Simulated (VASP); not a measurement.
# ZnTePbO with BLYP: from relaxation to properties, part 4 of 4

Wanted: the relaxed cell of ZnTePbO and its properties. The cell is invented: it takes the structure of a Materials Project entry for ZnCdTe2 (space group 160 there), with some of its atoms replaced by other elements, volume scaled by an estimate. It may not be a known or stable phase.

VASP 6.6.1; BLYP; plane waves and PAW (Pb_d, Te, Zn, O); invented cell.

So far, gap on the k-mesh (eV): step 2 (rough relaxation of the start cell) 1.38; step 3 (relaxing cell and atoms (BLYP)) 1.43; step 6 (density of states (BLYP)) 1.38. The relaxed cell has a = 4.338, c = 20.301 Å (conventional setting).

### 7. Zone-centre phonons (BLYP)

Zone-centre modes test whether the atoms sit at a minimum within this cell. IBRION = 8 takes the force constants from linear response, which needs tightly converged orbitals.

INCAR reads:

```
SYSTEM = ZnTePbO
PREC = Accurate
ENCUT = 520
EDIFF = 1E-08
NELM = 100
ISMEAR = -1
SIGMA = 0.05
LREAL = .FALSE.
ALGO = Normal
GGA = B5
ALDAX = 1
AGGAX = 1
AGGAC = 1
ALDAC = 0
NBANDS = 25
LORBIT = 11
LWAVE = .FALSE.
LCHARG = .FALSE.
KPAR = 2
IBRION = 8
LEPSILON = .TRUE.
ISIF = 2
```

POSCAR reads:

```
ZnTePbO
1.0
    2.1688472546      1.2521845630      6.7670364440
   -2.1688472546      1.2521845630      6.7670364440
    0.0000000000     -2.5043691261      6.7670364440
Pb Te Zn O
1 1 1 1
Direct
    0.0243430258      0.0243430258      0.0243430258
    0.8641109757      0.8641109757      0.8641109757
    0.4802215922      0.4802215922      0.4802215922
    0.3813244062      0.3813244062      0.3813244062
```

KPOINTS reads:

```
Automatic mesh
0
Gamma
6 6 6
0 0 0
```

The projector-augmented-wave data sets are Pb_d, Te, Zn and O (PBE family, release 64).

The run is started by

```
$ mpirun -np 2 vasp_std
```

The log of the run:

```text
[... set-up lines as in an earlier step ...]
 entering main loop
       N       E                     dE             d eps       ncg     rms          rms(c)
DAV:   1     0.323442469932E+03    0.32344E+03   -0.16893E+04  1600   0.162E+03
DAV:   2     0.223003718113E+02   -0.30114E+03   -0.29280E+03  1682   0.385E+02
DAV:   3    -0.157851057715E+02   -0.38085E+02   -0.37418E+02  2134   0.139E+02
DAV:   4    -0.171638742677E+02   -0.13788E+01   -0.13748E+01  1764   0.297E+01
[...]
DAV:  17    -0.139209630765E+02   -0.27643E-07   -0.65475E-08  1650   0.293E-03    0.406E-04
DAV:  18    -0.139209630594E+02    0.17093E-07   -0.97970E-09  1149   0.104E-03    0.160E-04
DAV:  19    -0.139209630611E+02   -0.17380E-08   -0.27578E-09   842   0.567E-04
   1 F= -.13920963E+02 E0= -.13920963E+02  d E =-.723864E-07
 Linear response reoptimize wavefunctions to high precision
DAV:   1    -0.139209630681E+02   -0.69858E-08   -0.12358E-09  1010   0.397E-04
DAV:   2    -0.139209630682E+02   -0.70941E-10   -0.27211E-10   828   0.163E-04
 Linear response G [H, r] |phi>, progress :
  Direction:   1
       N       E                     dE             d eps       ncg     rms
RMM:   1    -0.144291228023E+03   -0.14429E+03    0.17446E+02  2879   0.124E+02
RMM:   2    -0.135526495418E+03    0.87647E+01   -0.36624E+01  2594   0.371E+01
RMM:   3    -0.135711308626E+03   -0.18481E+00   -0.26874E+00  2753   0.138E+01
RMM:   4    -0.135909285037E+03   -0.19798E+00   -0.10765E+00  2822   0.537E+00
[...]
RMM:  20    -0.135920505065E+03    0.17647E-06    0.16749E-05  2040   0.251E-03
RMM:  21    -0.135920505396E+03   -0.33157E-06    0.19250E-05  1945   0.246E-03
RMM:  22    -0.135920505201E+03    0.19592E-06   -0.11643E-05  1881   0.242E-03
 Linear response G [H, r] |phi>, progress :
  Direction:   2
       N       E                     dE             d eps       ncg     rms
RMM:   1    -0.141852729892E+03   -0.14185E+03    0.20207E+02  2835   0.126E+02
RMM:   2    -0.132195562648E+03    0.96572E+01   -0.40343E+01  2583   0.385E+01
RMM:   3    -0.132269476671E+03   -0.73914E-01   -0.22231E+00  2733   0.148E+01
RMM:   4    -0.132592116846E+03   -0.32264E+00   -0.13166E+00  2825   0.574E+00
[...]
RMM:  20    -0.132606234744E+03   -0.13390E-06   -0.78827E-05  2063   0.251E-03
RMM:  21    -0.132606234337E+03    0.40777E-06   -0.20834E-04  1943   0.247E-03
RMM:  22    -0.132606233076E+03    0.12609E-05   -0.56541E-05  1886   0.242E-03
 Linear response G [H, r] |phi>, progress :
  Direction:   3
       N       E                     dE             d eps       ncg     rms
RMM:   1    -0.136654568095E+03   -0.13665E+03    0.24960E+02  2963   0.127E+02
RMM:   2    -0.132499756207E+03    0.41548E+01   -0.37819E+01  2557   0.373E+01
RMM:   3    -0.132835686648E+03   -0.33593E+00   -0.44678E+00  2756   0.145E+01
[...]
Direction:   1
       N       E                     dE             d eps       ncg     rms          rms(c)
RMM:   1    -0.197219041556E+01   -0.19722E+01   -0.81893E+00  2956   0.580E+00
RMM:   2    -0.252775386982E+01   -0.55556E+00   -0.14962E-01  2769   0.199E+00
RMM:   3    -0.253367431696E+01   -0.59204E-02   -0.21374E-02  2858   0.672E-01
RMM:   4    -0.253440232106E+01   -0.72800E-03   -0.27412E-03  2733   0.290E-01
[...]
RMM:  10    -0.253446498008E+01    0.18557E-07   -0.68766E-07  2535   0.398E-03
RMM:  11    -0.253446497457E+01    0.55110E-08   -0.25769E-07  2299   0.190E-03
RMM:  12    -0.253446496686E+01    0.77126E-08   -0.58364E-08  2192   0.978E-04
 change of polarisation eV/A/(eV/A) component  1 :     5.069    -0.602     0.202
 dielectric tensor                  component  1 :     9.318    -0.988     0.332
 Linear response to external field (no local field effect), progress :
  Direction:   2
       N       E                     dE             d eps       ncg     rms          rms(c)
RMM:   1    -0.176125228043E+01   -0.17613E+01   -0.70813E+00  2923   0.570E+00
RMM:   2    -0.213538164698E+01   -0.37413E+00   -0.12770E-01  2779   0.199E+00
RMM:   3    -0.214053413274E+01   -0.51525E-02   -0.17211E-02  2839   0.668E-01
RMM:   4    -0.214139270941E+01   -0.85858E-03   -0.26895E-03  2742   0.297E-01
[...]
RMM:  18    -0.214147896411E+01    0.11552E-08   -0.10979E-06  1137   0.216E-04
RMM:  19    -0.214147896379E+01    0.32050E-09    0.46092E-07  1025   0.209E-04
RMM:  20    -0.214147896571E+01   -0.19210E-08   -0.16519E-06   982   0.208E-04
 change of polarisation eV/A/(eV/A) component  2 :    -0.594     4.283     0.306
 dielectric tensor                  component  2 :    -0.975     8.029     0.502
 Linear response to external field (no local field effect), progress :
  Direction:   3
       N       E                     dE             d eps       ncg     rms          rms(c)
RMM:   1    -0.180472134036E+01   -0.18047E+01   -0.71800E+00  2899   0.589E+00
RMM:   2    -0.244318890309E+01   -0.63847E+00   -0.15449E-01  2748   0.203E+00
RMM:   3    -0.245092641852E+01   -0.77375E-02   -0.32661E-02  2851   0.730E-01
RMM:   4    -0.245150673611E+01   -0.58032E-03   -0.18213E-03  2752   0.266E-01
[...]
RMM:  16    -0.245158158090E+01   -0.45268E-09   -0.16608E-06  1398   0.253E-04
RMM:  17    -0.245158158022E+01    0.68784E-09   -0.26277E-07  1196   0.228E-04
RMM:  18    -0.245158158139E+01   -0.11702E-08    0.68662E-08  1025   0.218E-04
 change of polarisation eV/A/(eV/A) component  3 :     0.204     0.302     4.903
 dielectric tensor                  component  3 :     0.336     0.496     9.046
 Linear response to external field, progress :
  Direction:   1
       N       E                     dE             d eps       ncg     rms          rms(c)
RMM:   1    -0.186428112552E+01   -0.18643E+01   -0.76109E+00 10486   0.578E+00
RMM:   2    -0.233138853742E+01   -0.46711E+00   -0.13684E-01  9689   0.200E+00    0.262E+00
RMM:   3    -0.222486479982E+01    0.10652E+00   -0.11024E-01  8789   0.199E+00    0.145E+00
RMM:   4    -0.230377569726E+01   -0.78911E-01   -0.17691E-01  9623   0.206E+00    0.241E-01
[...]
RMM:  13    -0.234665197975E+01   -0.13315E-05   -0.19113E-06  9914   0.144E-03    0.139E-04
RMM:  14    -0.234665101258E+01    0.96717E-06   -0.44045E-06  9773   0.814E-04    0.720E-05
RMM:  15    -0.234664795436E+01    0.30582E-05   -0.28057E-06  9312   0.471E-04    0.185E-05
```

Run time: 41 min. Hardware: 2 MPI ranks of Intel Xeon Platinum 8488C (Sapphire Rapids), shared host.

The run was cut off at its time limit.

More ranks or a longer limit would be the way on.

### 8. Summary of results

* relaxed volume: 27.57 Å³/atom
* relaxed conventional cell a, b, c: 4.338, 4.338, 20.301 Å; angles 90.0, 90.0, 120.0°
* space group after relaxing, within 0.02 Å: R3m (No. 160)
* band gap: 1.36 eV, indirect (least direct gap of that run 1.78 eV)
* gap among the points of the DOS mesh alone, an upper bound: 1.38 eV

In words: With BLYP, ZnTePbO relaxes to 27.57 Å³/atom in space group R3m (held by the symmetry of the run) and has an indirect gap of 1.36 eV. Not obtained: zone-centre phonons (BLYP), because the run hit its time limit. Band structure (BLYP): The path shows an indirect gap of 1.36 eV (valence top at Γ, conduction bottom between P1 and Z). The least direct gap is 1.78 eV. Spin-orbit coupling is left out, and with elements this heavy it would split and shift bands near the edges, and it can change the kind of a small gap. No search among competing phases was made. All values are for a static lattice at zero temperature.

[Lines on the potential files, build, host, timing and source positions are cut from VASP's logs without a mark.]

[Logs are printed without paths, hosts, clocks, repeated set-up lines and the standing remarks that a program may print on its own settings, such as how far it seeks lower states.]

[Hosts, paths, dates, database ids (printed as entryN), source tags and the programs' standing remarks are cut or masked in the printed files.]

[A measured line is paired with the nearest computed mode of its activity, which favours agreement.]

[In band tables of VASP the shares of atoms and orbitals are scaled to a sum of 1 inside the atoms' spheres.]
